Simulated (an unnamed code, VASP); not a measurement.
**Cross-check of Si2Ni between VASP and the unnamed code**

Wanted: the spread between two codes on one cell, functional and k mesh. The cell is taken from a series of runs on this material, whose earlier steps may have relaxed, scaled, displaced or heated it; both programs get it as it stands.

Method: plane waves, with VASP 6.6.1 beside it; LDA, in the unnamed code.

### Step 1. Starting point

Symmetry: Fm-3m, No. 225, cubic system. The conventional cell has a = 5.203 Å, b = 5.203 Å, c = 5.203 Å, α = 90.00°, β = 90.00°, γ = 90.00°. Nearest to Si lie 4 Ni at 2.25 Å. Ni has 8 Si at 2.25 Å nearest. Farther neighbours are not listed.

As a file:

```xyz
3
Lattice="0.0000 2.6015 2.6015 2.6015 0.0000 2.6015 2.6015 2.6015 0.0000" Properties=species:S:1:pos:R:3 pbc="T T T"
Si    1.3007    1.3007    1.3007
Si    3.9022    3.9022    3.9022
Ni    0.0000    0.0000    0.0000
```

### Step 2. VASP: single point, LDA, pair 1

A single point takes one fixed geometry, so differences don't come from the geometry; what else differs is listed under the comparison.

Lines of VASP's logs that name or quote its potential files are left out.

Input file INCAR:

```
SYSTEM = Si2Ni
PREC = Accurate
ENCUT = 600
EDIFF = 1E-06
NELM = 120
ISMEAR = 1
SIGMA = 0.2
LREAL = .FALSE.
ALGO = Normal
GGA = PW92
NBANDS = 15
LASPH = .TRUE.
LORBIT = 11
LWAVE = .FALSE.
LCHARG = .FALSE.
ISIF = 2
GGA_COMPAT = .FALSE.
```

Input file POSCAR:

```
Si2Ni
1.0
    0.0000000000      2.6014845156      2.6014845156
    2.6014845156      0.0000000000      2.6014845156
    2.6014845156      2.6014845156      0.0000000000
Si Ni
2 1
Direct
    0.2500000000      0.2500000000      0.2500000000
    0.7500000000      0.7500000000      0.7500000000
    0.0000000000      0.0000000000      0.0000000000
```

Input file KPOINTS:

```
Automatic mesh
0
Gamma
16 16 16
0 0 0
```

Potentials, in the order of the species: Si and Ni (LDA family, release 64).

Command:

```console
$ mpirun -np 1 vasp_std
```

Numbers of over 12 decimals in the logs are rounded to 6 here.

Output:

```text
[banner, memory and clock lines left out]
running    1 mpi-ranks, on    1 nodes
 distrk:  each k-point on    1 cores,    1 groups
 distr:  one band on    1 cores,    1 groups

 POSCAR found type information on POSCAR SiNi
 POSCAR found :  2 types and       3 ions
|                                                                             |
|               ----> ADVICE to this user running VASP <----                  |
|                                                                             |
|     You enforced a specific xc type in the INCAR file but a different       |
|     [... a line on the potential file left out ...]
|     I HOPE YOU KNOW WHAT YOU ARE DOING!                                     |
|                                                                             |

 LDA part: xc-table for (Slater(with rela. corr.)+PW92), standard interpolation
 POSCAR, INCAR and KPOINTS ok, starting setup
 FFT: planning ... GRIDC
 FFT: planning ... GRID_SOFT
 FFT: planning ... GRID
 WAVECAR not read
 entering main loop
       N       E                     dE             d eps       ncg     rms          rms(c)
DAV:   1     0.733452528420E+02    0.73345E+02   -0.87235E+03  4366   0.142E+03
DAV:   2    -0.177116472490E+02   -0.91057E+02   -0.84387E+02  4770   0.249E+02
DAV:   3    -0.218384781674E+02   -0.41268E+01   -0.40569E+01  5554   0.576E+01
DAV:   4    -0.219118632211E+02   -0.73385E-01   -0.73293E-01  5254   0.720E+00
DAV:   5    -0.219137882027E+02   -0.19250E-02   -0.19247E-02  5742   0.123E+00    0.174E+01
DAV:   6    -0.250671460109E+02   -0.31534E+01   -0.38062E+01  4938   0.155E+02    0.216E+01
DAV:   7    -0.198167204848E+02    0.52504E+01   -0.11869E+01  5515   0.999E+01    0.369E+00
DAV:   8    -0.198120402460E+02    0.46802E-02   -0.14238E+00  6577   0.174E+01    0.293E+00
DAV:   9    -0.197407157375E+02    0.71325E-01   -0.24475E-01  5457   0.110E+01    0.517E-01
DAV:  10    -0.197404133795E+02    0.30236E-03   -0.84131E-03  5911   0.132E+00    0.259E-01
DAV:  11    -0.197402482877E+02    0.16509E-03   -0.47731E-04  6878   0.280E-01    0.455E-02
DAV:  12    -0.197402544047E+02   -0.61170E-05   -0.35222E-05  5851   0.104E-01    0.176E-02
DAV:  13    -0.197402513189E+02    0.30858E-05   -0.69860E-06  5850   0.743E-02    0.411E-03
DAV:  14    -0.197402514537E+02   -0.13480E-06   -0.77696E-07  2854   0.860E-03
   1 F= -.19740251E+02 E0= -.19740216E+02  d E =-.105137E-03
```

Parts of OUTCAR (step 2):

```text
ion  position               nearest neighbor table
   1  0.250  0.250  0.250-   3 2.25   3 2.25   3 2.25   3 2.25   2 2.60   2 2.60   2 2.60   2 2.60
                             2 2.60   2 2.60
   2  0.750  0.750  0.750-   3 2.25   3 2.25   3 2.25   3 2.25   1 2.60   1 2.60   1 2.60   1 2.60
                             1 2.60   1 2.60
   3  0.000  0.000  0.000-   2 2.25   2 2.25   2 2.25   1 2.25   2 2.25   1 2.25   1 2.25   1 2.25

  LATTYP: Found a face centered cubic cell.
 ALAT       =     5.2029690312

 Subroutine GETGRP returns: Found 48 space group operations
 (whereof 48 operations were pure point group operations)

The static configuration has the point symmetry O_h .

 Found    145 irreducible k-points:

   k-points           NKPTS =    145   k-points in BZ     NKDIM =    145   number of bands    NBANDS=     15

   dimension x,y,z NGX =    30 NGY =   30 NGZ =   30
   dimension x,y,z NGXF=    60 NGYF=   60 NGZF=   60

   ENCUT  =  600.0 eV  44.10 Ry    6.64 a.u.   7.35  7.35  7.35*2*pi/ulx,y,z

   NELECT =      18.0000    total number of electrons

 k-points in reciprocal lattice and weights: Automatic mesh
   0.00000000  0.00000000  0.00000000       0.000
   0.06250000  0.00000000  0.00000000       0.002
   0.12500000  0.00000000  0.00000000       0.002
   0.18750000  0.00000000  0.00000000       0.002
   0.25000000  0.00000000  0.00000000       0.002
   0.31250000  0.00000000  0.00000000       0.002
   0.37500000  0.00000000  0.00000000       0.002
   0.43750000  0.00000000  0.00000000       0.002
   0.50000000  0.00000000  0.00000000       0.001
[...]
-0.31250000  0.50000000  0.18750000       0.003
  -0.25000000  0.50000000  0.25000000       0.001

 average (electrostatic) potential at core
       1 -79.7739       2 -79.7739       3 -80.9521

 E-fermi :  12.2721

 k-point     1 :       0.0000    0.0000    0.0000
  band No.  band energies     occupation
    ...
      2       6.1214      2.00000
      3       6.1214      2.00000
      4       6.1214      2.00000
      5       7.9332      2.00000
      6       7.9332      2.00000
      7      12.7313     -0.00549
      8      14.0264     -0.00000
      9      14.0264     -0.00000
     10      14.0264     -0.00000
     11      14.2281     -0.00000
    ...

 k-point     2 :       0.0625    0.0000    0.0000
  band No.  band energies     occupation
    ...
      2       6.0212      2.00000
      3       6.1419      2.00000
      4       6.1419      2.00000
      5       7.9205      2.00000
      6       7.9205      2.00000
      7      12.3862      0.18692
      8      13.2413     -0.00000
      9      13.5116     -0.00000
     10      13.5116     -0.00000
     11      14.7793     -0.00000
    ...

 k-point     3 :       0.1250    0.0000    0.0000
  band No.  band energies     occupation
    ...
      3       6.1999      2.00000
      4       6.1999      2.00000
      5       7.8889      2.00000
      6       7.8889      2.00000
      7      11.2670      2.00000
      8      12.9462     -0.00002
      9      12.9462     -0.00002
     10      13.2876     -0.00000
     11      15.3029     -0.00000
     12      15.3029     -0.00000
    ...

  Total        3.6984562      3.6984562      3.6984562      0.0000000      0.0000000     -0.0000000
  in kB      168.2818702    168.2818702    168.2818702      0.0000000      0.0000000     -0.0000000
  external PRESSURE =     168.2818702 kB  Pullay stress =       0.0000000 kB

  energy-cutoff  :      600.00
  volume of cell :       35.21
      direct lattice vectors                 reciprocal lattice vectors
     0.000000000  2.601484516  2.601484516    -0.192197954  0.192197954  0.192197954
     2.601484516  0.000000000  2.601484516     0.192197954 -0.192197954  0.192197954
     2.601484516  2.601484516  0.000000000     0.192197954  0.192197954 -0.192197954

 POSITION                                       TOTAL-FORCE (eV/Angst)
 -----------------------------------------------------------------------------------
      1.30074      1.30074      1.30074        -0.000000      0.000000     -0.000000
      3.90223      3.90223      3.90223         0.000000      0.000000      0.000000
      0.00000      0.00000      0.00000        -0.000000     -0.000000      0.000000
 -----------------------------------------------------------------------------------
    total drift:                                0.000000     -0.000000     -0.000000

  FREE ENERGIE OF THE ION-ELECTRON SYSTEM (eV)
  ---------------------------------------------------
  free  energy   TOTEN  =       -19.7402514537 eV

  energy  without entropy=      -19.7401463165  energy(sigma->0) =      -19.74021641

 total charge
# of ion       s       p       d       tot
------------------------------------------
    1        0.734   0.935   0.000   1.669
    2        0.734   0.935   0.000   1.669
    3        0.627   0.982   8.546  10.155
--------------------------------------------------
tot          2.094   2.852   8.546  13.492

[... 3 further parts left out ...]
```

This run has no spin polarisation, so a moment on Ni, if there is one, isn't seen.

### Step 3. The unnamed code: single point, LDA, pair 1

The unnamed code runs on its PAW soft_1 files.

The same cell, functional (in two slightly different forms), mesh and smearing now go to the unnamed code, which takes its cutoff from its data sets.

Input file input.yaml:

```yaml
crystal:
  lattice:
    - [0.0, 2.6014845156, 2.6014845156]
    - [2.6014845156, 0.0, 2.6014845156]
    - [2.6014845156, 2.6014845156, 0.0]
  atoms:
    - { symbol: Si, position: [0.25, 0.25, 0.25] }
    - { symbol: Si, position: [0.75, 0.75, 0.75] }
    - { symbol: Ni, position: [0.0, 0.0, 0.0] }
kpoints:
  mp_grid: { grid: [16, 16, 16] }
hamiltonian:
  xc: lda
  pseudopotentials: { kind: paw, paw: { folder: soft_1 }, xc_functional: pbe }
scf:
  occupations: { method: methfessel_paxton, width: 0.2 }
output:
  forces: true
  stress: true
  eigenvalues: true
```

Command:

```console
$ dft run input.yaml --threads 4 --pin off --max-ram 10240MiB --backend cpu --events-out ev --progress --plain --runs-dir out
```

Output:

```text
Engine: dft, x86_64-unknown-linux-gnu
Pseudopotentials: kind: paw
Pseudopotential: Si, paw, valence charge 4, recommended cutoff 420 eV (normal), soft_1/Si.paw
Pseudopotential: Ni, paw, valence charge 18, recommended cutoff 420 eV (normal), soft_1/Ni.paw
Functional definition: SPW92
  exchange = slater_x
  correlation = pw_c
Crystal: 3 atoms, lattice volume = 35.212 Å³
Basis set: ecut = 420 eV, 701 PW (Γ)
Bands: 17, of which v1, the nominal top of the filled ones, is band 13 counted from 1 (12 counted from 0)
Symmetry: 48 space group operations
Space group: Fm-3m (ITA 225), of the structure as read, at distance tolerance 3.3e-5 Å
k-points: 145 of 4096
Non-local potential: Si, projectors of the file, l = 0: 2, l = 1: 2, l = 2: 1
Non-local potential: Ni, projectors of the file, l = 0: 3, l = 1: 2, l = 2: 3, l = 3: 1
PAW form: soft (Blöchl's): semilocal exchange-correlation on the pseudo side does not see the compensation charge
PAW frozen core: Si, regenerated for the run's functional, and the local potential with it (the file was generated under x = pbe(κ = 0.804, μ = 0.219515), c = pbe(β = 0.066725))
PAW frozen core: Ni, regenerated for the run's functional, and the local potential with it (the file was generated under x = pbe(κ = 0.804, μ = 0.219515), c = pbe(β = 0.066725))
PAW one-centre angular grid: Si, 110 points (default); XC on 64 Gauss nodes
PAW one-centre angular grid: Ni, 590 points (default); XC on 64 Gauss nodes
Initial density: superposition of atomic densities (chi_scale 0.1, normalization cell, long waves kept (reshape's long-wave potential 0.00 eV rms))
Initial wavefunctions: pseudopotential atomic-orbital guess
Functional: x = slater, c = lda
SCF iter   1: F=—  HF=-6992.811221 eV  |F-HF|=—  |Δ(HF+E_count)|=         —  Δρ=7.51e-2  dr2=2.93e0  ethr=3.10e-3  ⟨swp⟩=5.1  Hψ=12533  notcnv=0
preconditioner: auto → Kerker (q_TF=auto, 2.594 Å⁻¹)  [metal: Δε(μ)=0.014 eV  Ē_g=9.669 eV  σ=0.200 eV  W_gap=0.06  n_scr=14 (ndim 8)  ℏωp=26.5 eV  f_vac=0.000  D(μ)=0.67/eV (n_scr^D=0)]
SCF iter   2: F=—  HF=-6992.319106 eV  |F-HF|=—  |Δ(HF+E_count)|=   4.92e-1  S|Δr|=    0.00e0  Δρ=4.23e-2  dr2=1.06e0  ethr=3.10e-3  ⟨swp⟩=2.0  Hψ=4171  notcnv=0  defer=3
SCF iter   3: F=—  HF=-6991.971047 eV  |F-HF|=—  |Δ(HF+E_count)|=   3.48e-1  S|Δr|=    0.00e0  Δρ=2.21e-2  dr2=1.61e-1  ethr=3.10e-3  ⟨swp⟩=2.2  Hψ=4353  notcnv=0  defer=3
SCF iter   4: F=—  HF=-6991.943990 eV  |F-HF|=—  |Δ(HF+E_count)|=   2.71e-2  S|Δr|=    0.00e0  Δρ=8.16e-3  dr2=1.79e-2  ethr=6.17e-4  ⟨swp⟩=2.1  Hψ=4174  notcnv=0  defer=3
SCF iter   5: F=—  HF=-6991.943399 eV  |F-HF|=—  |Δ(HF+E_count)|=   5.92e-4  S|Δr|=    0.00e0  Δρ=2.05e-3  dr2=1.65e-3  ethr=6.89e-5  ⟨swp⟩=2.0  Hψ=4294  notcnv=0  defer=3
SCF iter   6: F=—  HF=-6991.943502 eV  |F-HF|=—  |Δ(HF+E_count)|=   1.04e-4  S|Δr|=    0.00e0  Δρ=1.23e-3  dr2=4.81e-4  ethr=6.35e-6  ⟨swp⟩=1.0  Hψ=2462  notcnv=0  defer=3
SCF iter   7: F=—  HF=-6991.943478 eV  |F-HF|=—  |Δ(HF+E_count)|=   2.40e-5  S|Δr|=    0.00e0  Δρ=1.16e-4  dr2=6.19e-6  ethr=1.85e-6  ⟨swp⟩=1.1  Hψ=2545  notcnv=0  defer=3
SCF iter   8: F=—  HF=-6991.943487 eV  |F-HF|=—  |Δ(HF+E_count)|=   8.97e-6  S|Δr|=    0.00e0  Δρ=2.24e-5  dr2=1.65e-7  ethr=2.38e-8  ⟨swp⟩=2.0  Hψ=3755  notcnv=0  defer=3
SCF iter   9: F=-6991.943487 eV  HF=-6991.943487 eV  |F-HF|=9.80e-10  |Δ(HF+E_count)|=   4.26e-8  S|Δr|=    0.00e0  Δρ=3.01e-6  dr2=2.11e-9  ethr=3.85e-10  ⟨swp⟩=5.2  Hψ=11142  notcnv=0
SCF 1 converged in 9 iterations: F = -6991.943487 eV  dr2 = 2.11e-9
  greatest PAW one-centre occupation: 1.001 electrons in one spin orbital (limit 2), on the Ni atom at site 2 (counted from 0), in its partial waves of l = 1
SCF converged after 9 iterations
Stability not checked: this state was not tested for a lower state beside it, because cold or Methfessel-Paxton smearing, or corrected tetrahedra, fill the levels in a way that the test cannot read (fill_not_monotonic; see scf.lower_state_search)
Free energy (F): -6991.943487 eV
Harris-Foulkes:  -6991.943487 eV  (|F-HF|=9.80e-10)
Internal energy: -6991.943433 eV  (E = F + TS)
E sigma→0 (E₀):  -6991.943474 eV
Entropy (-TS):   -0.000055 eV (-0.018 meV/atom)
Fermi energy:    15.171520 eV
--- Per-component energies (eV) ---
  E_band       = -310.323813
  E_kinetic    = 438.863007
  E_local      = -4062.286013  (includes V_loc(G=0)·N_el)
  E_nonlocal   = -69.339387
  E_hartree    = 2116.562959
  E_xc         = -232.165851
  E_vxc        = -252.125682  (∫ρ·V_xc dr)
  E_paw        = -2557.690762  (= ΣΔE_a)
  E_vpaw       = -598.559201  (= ΣTr[D̂ρ^β])
  E_aug_tail   = 0.000749  (compensation charges beyond the density's cutoff)
  E_ewald      = -2626.490917
  E_core_change = 0.602783  (= ΣΔE_core)
  E_smearing   = -0.000055  (= −TS)
  E_closure    = 0.000000  (closes the sum)
  Σ components = -6991.943487   (vs F -6991.943487, Δ=0.00e0)
--- Forces (eV/Å), atoms counted from 1 ---
  atom   1  Si     0.00000000     0.00000000    -0.00000000
  atom   2  Si     0.00000000     0.00000000    -0.00000000
  atom   3  Ni    -0.00000000    -0.00000000    -0.00000000
  max |Σ_I F_I| component: 1.02e-16 eV/Å
--- Stress (GPa, compression-positive) ---
       16.895207       0.000000      -0.000000
        0.000000      16.895207       0.000000
       -0.000000      -0.000000      16.895207
  P = ⅓ Tr σ = 16.8952 GPa (168.952 kbar)
--- Band table (eV; the first three rows and the last of 145) ---
  k-point 0: bands = [... 9 lower, 10.8320, 15.5976, 16.9311, 16.9311, 16.9311, 17.0953, 17.0953, 17.0953]
  k-point 1: bands = [... 9 lower, 10.8191, 15.2683, 16.1135, 16.4005, 16.4005, 17.6615, 17.6615, 18.2918]
  k-point 2: bands = [... 9 lower, 10.7870, 14.1565, 15.8329, 15.8329, 16.1545, 18.1858, 18.1858, 19.2530]
  k-point 144: bands = [... 9 lower, 10.6560, 10.7512, 11.2510, 12.1656, 17.5212, 17.5212, 19.5462, 20.4297]
```

Wall time 0.63 s (4 threads of AMD EPYC 9B45 (Zen 5), shared host); peak memory 0.44 GiB.

The column dr2 measures how far the density is from self-consistency, as an energy; F and HF (Harris–Foulkes) agree once it is small.

The run ends at a pressure of 16.90 GPa.

### Step 4. Comparison

Known differences besides the potentials themselves: the data sets hold 26 valence electrons in the unnamed code (on its PAW soft_1 files) and 18 in VASP; the cutoff is 420 eV in the unnamed code and 600 eV in VASP; VASP's log shows a relativistic correction to its local exchange, the unnamed code's none. Total energies have different zeros and are not compared.

Compared:

| quantity | unnamed code | VASP | difference |
| --- | --- | --- | --- |
| pressure (GPa) | 16.90 | 16.83 | +0.07 |

### Step 5. VASP: single point, LDA, pair 2

With cell and atoms fixed, the geometry can't cause a difference; cores, projectors, grids and the points listed under the comparison can. The cell compared in this pair holds 34.45 Å³, against 35.21 Å³ for the pair before.

INCAR is that of step 2.

Input file POSCAR:

```
Si2Ni
1.0
    0.0000000000      2.5824949006      2.5824949006
    2.5824949006      0.0000000000      2.5824949006
    2.5824949006      2.5824949006      0.0000000000
Si Ni
2 1
Direct
    0.2500000000      0.2500000000      0.2500000000
    0.7500000000      0.7500000000      0.7500000000
    0.0000000000      0.0000000000      0.0000000000
```

KPOINTS is that of step 2.

Command:

```console
$ mpirun -np 1 vasp_std
```

Output:

```text
[banner, memory and clock lines left out]
running    1 mpi-ranks, on    1 nodes
[...]
[... a notice as in an earlier step ...]

 LDA part: xc-table for (Slater(with rela. corr.)+PW92), standard interpolation
 POSCAR, INCAR and KPOINTS ok, starting setup
[...]
entering main loop
       N       E                     dE             d eps       ncg     rms          rms(c)
DAV:   1     0.739897137472E+02    0.73990E+02   -0.88772E+03  4374   0.143E+03
DAV:   2    -0.175592906523E+02   -0.91549E+02   -0.84873E+02  4651   0.254E+02
DAV:   3    -0.217768926745E+02   -0.42176E+01   -0.41433E+01  5758   0.585E+01
DAV:   4    -0.218478878520E+02   -0.70995E-01   -0.70925E-01  5158   0.709E+00
[...]
DAV:  12    -0.196459622588E+02   -0.56450E-05   -0.31327E-05  5756   0.104E-01    0.159E-02
DAV:  13    -0.196459594119E+02    0.28469E-05   -0.57767E-06  5766   0.679E-02    0.390E-03
DAV:  14    -0.196459595309E+02   -0.11897E-06   -0.70775E-07  2987   0.107E-02
   1 F= -.19645960E+02 E0= -.19645904E+02  d E =-.167258E-03
```

From OUTCAR (step 5):

```text
  Total        4.8273631      4.8273631      4.8273631     -0.0000000      0.0000000      0.0000000
  in kB      224.5288414    224.5288414    224.5288414     -0.0000000      0.0000000      0.0000000
  external PRESSURE =     224.5288414 kB  Pullay stress =       0.0000000 kB

 POSITION                                       TOTAL-FORCE (eV/Angst)
 -----------------------------------------------------------------------------------
      1.29125      1.29125      1.29125         0.000000      0.000000      0.000000
      3.87374      3.87374      3.87374        -0.000000     -0.000000     -0.000000
      0.00000      0.00000      0.00000        -0.000000      0.000000     -0.000000
 -----------------------------------------------------------------------------------
    total drift:                                0.000000     -0.000000     -0.000000

  FREE ENERGIE OF THE ION-ELECTRON SYSTEM (eV)
  ---------------------------------------------------
  free  energy   TOTEN  =       -19.6459595309 eV

  energy  without entropy=      -19.6457922728  energy(sigma->0) =      -19.64590378

[... 1 part as in an earlier step ...]

[... 2 further parts left out ...]
[key lines of the parts left out:]
E-fermi :  12.6705
```

The run ends at a pressure of 22.45 GPa.

### Step 6. The unnamed code: single point, LDA, pair 2

The same cell, functional (in two slightly different forms), mesh and smearing now go to the unnamed code, which takes its cutoff from its data sets.

The cell is taken from a series of runs on this material, whose earlier steps may have relaxed, scaled, displaced or heated it; both programs get it as it stands.

input.yaml, the sections that differ from step 3:

```yaml
crystal:
  lattice:
    - [0.0, 2.5824949006, 2.5824949006]
    - [2.5824949006, 0.0, 2.5824949006]
    - [2.5824949006, 2.5824949006, 0.0]
  atoms:
    - { symbol: Si, position: [0.25, 0.25, 0.25] }
    - { symbol: Si, position: [0.75, 0.75, 0.75] }
    - { symbol: Ni, position: [0.0, 0.0, 0.0] }
# kpoints, hamiltonian, scf, output: as in step 3
```

Command:

```console
$ dft run input.yaml --threads 4 --pin off --max-ram 10240MiB --backend cpu --events-out ev --progress --plain --runs-dir out
```

Output:

```text
[...]
Crystal: 3 atoms, lattice volume = 34.447 Å³
Basis set: ecut = 420 eV, 645 PW (Γ)
Bands: 17, of which v1, the nominal top of the filled ones, is band 13 counted from 1 (12 counted from 0)
Symmetry: 48 space group operations
[...]
k-points: 145 of 4096
[...]
--- Band table (eV; the first three rows and the last of 145) ---
  k-point 0: bands = [... 9 lower, 11.1159, 16.2242, 17.3929, 17.3929, 17.3929, 17.4756, 17.4756, 17.4756]
  k-point 1: bands = [... 9 lower, 11.1027, 15.7741, 16.6213, 16.8173, 16.8173, 18.0912, 18.0912, 18.7439]
  k-point 2: bands = [... 9 lower, 11.0700, 14.5634, 16.2409, 16.2409, 16.7207, 18.6451, 18.6451, 19.6796]
  k-point 144: bands = [... 9 lower, 10.9549, 11.0450, 11.5535, 12.5022, 17.9995, 17.9995, 19.9476, 20.8849]
[key lines of the parts left out:]
SCF converged after 9 iterations
Free energy (F): -6991.849594 eV
Fermi energy:    15.632252 eV
P = ⅓ Tr σ = 22.5196 GPa (225.196 kbar)
```

It took 0.62 s on 4 threads of AMD EPYC 9B45 (Zen 5), shared host; peak memory 0.43 GiB.

The run ends at a pressure of 22.52 GPa.

[end of part 1 of 2]

[Lines on the potential files, build, host, timing and source positions are cut from VASP's logs without a mark.]

[Logs are printed without paths, hosts, clocks, repeated set-up lines and the standing remarks that a program may print on its own settings, such as how far it seeks lower states.]

[Hosts, paths, dates, database ids (printed as entryN), source tags and the programs' standing remarks are cut or masked in the printed files.]

[VASP runs that did not converge can be left out without a line of their own.]
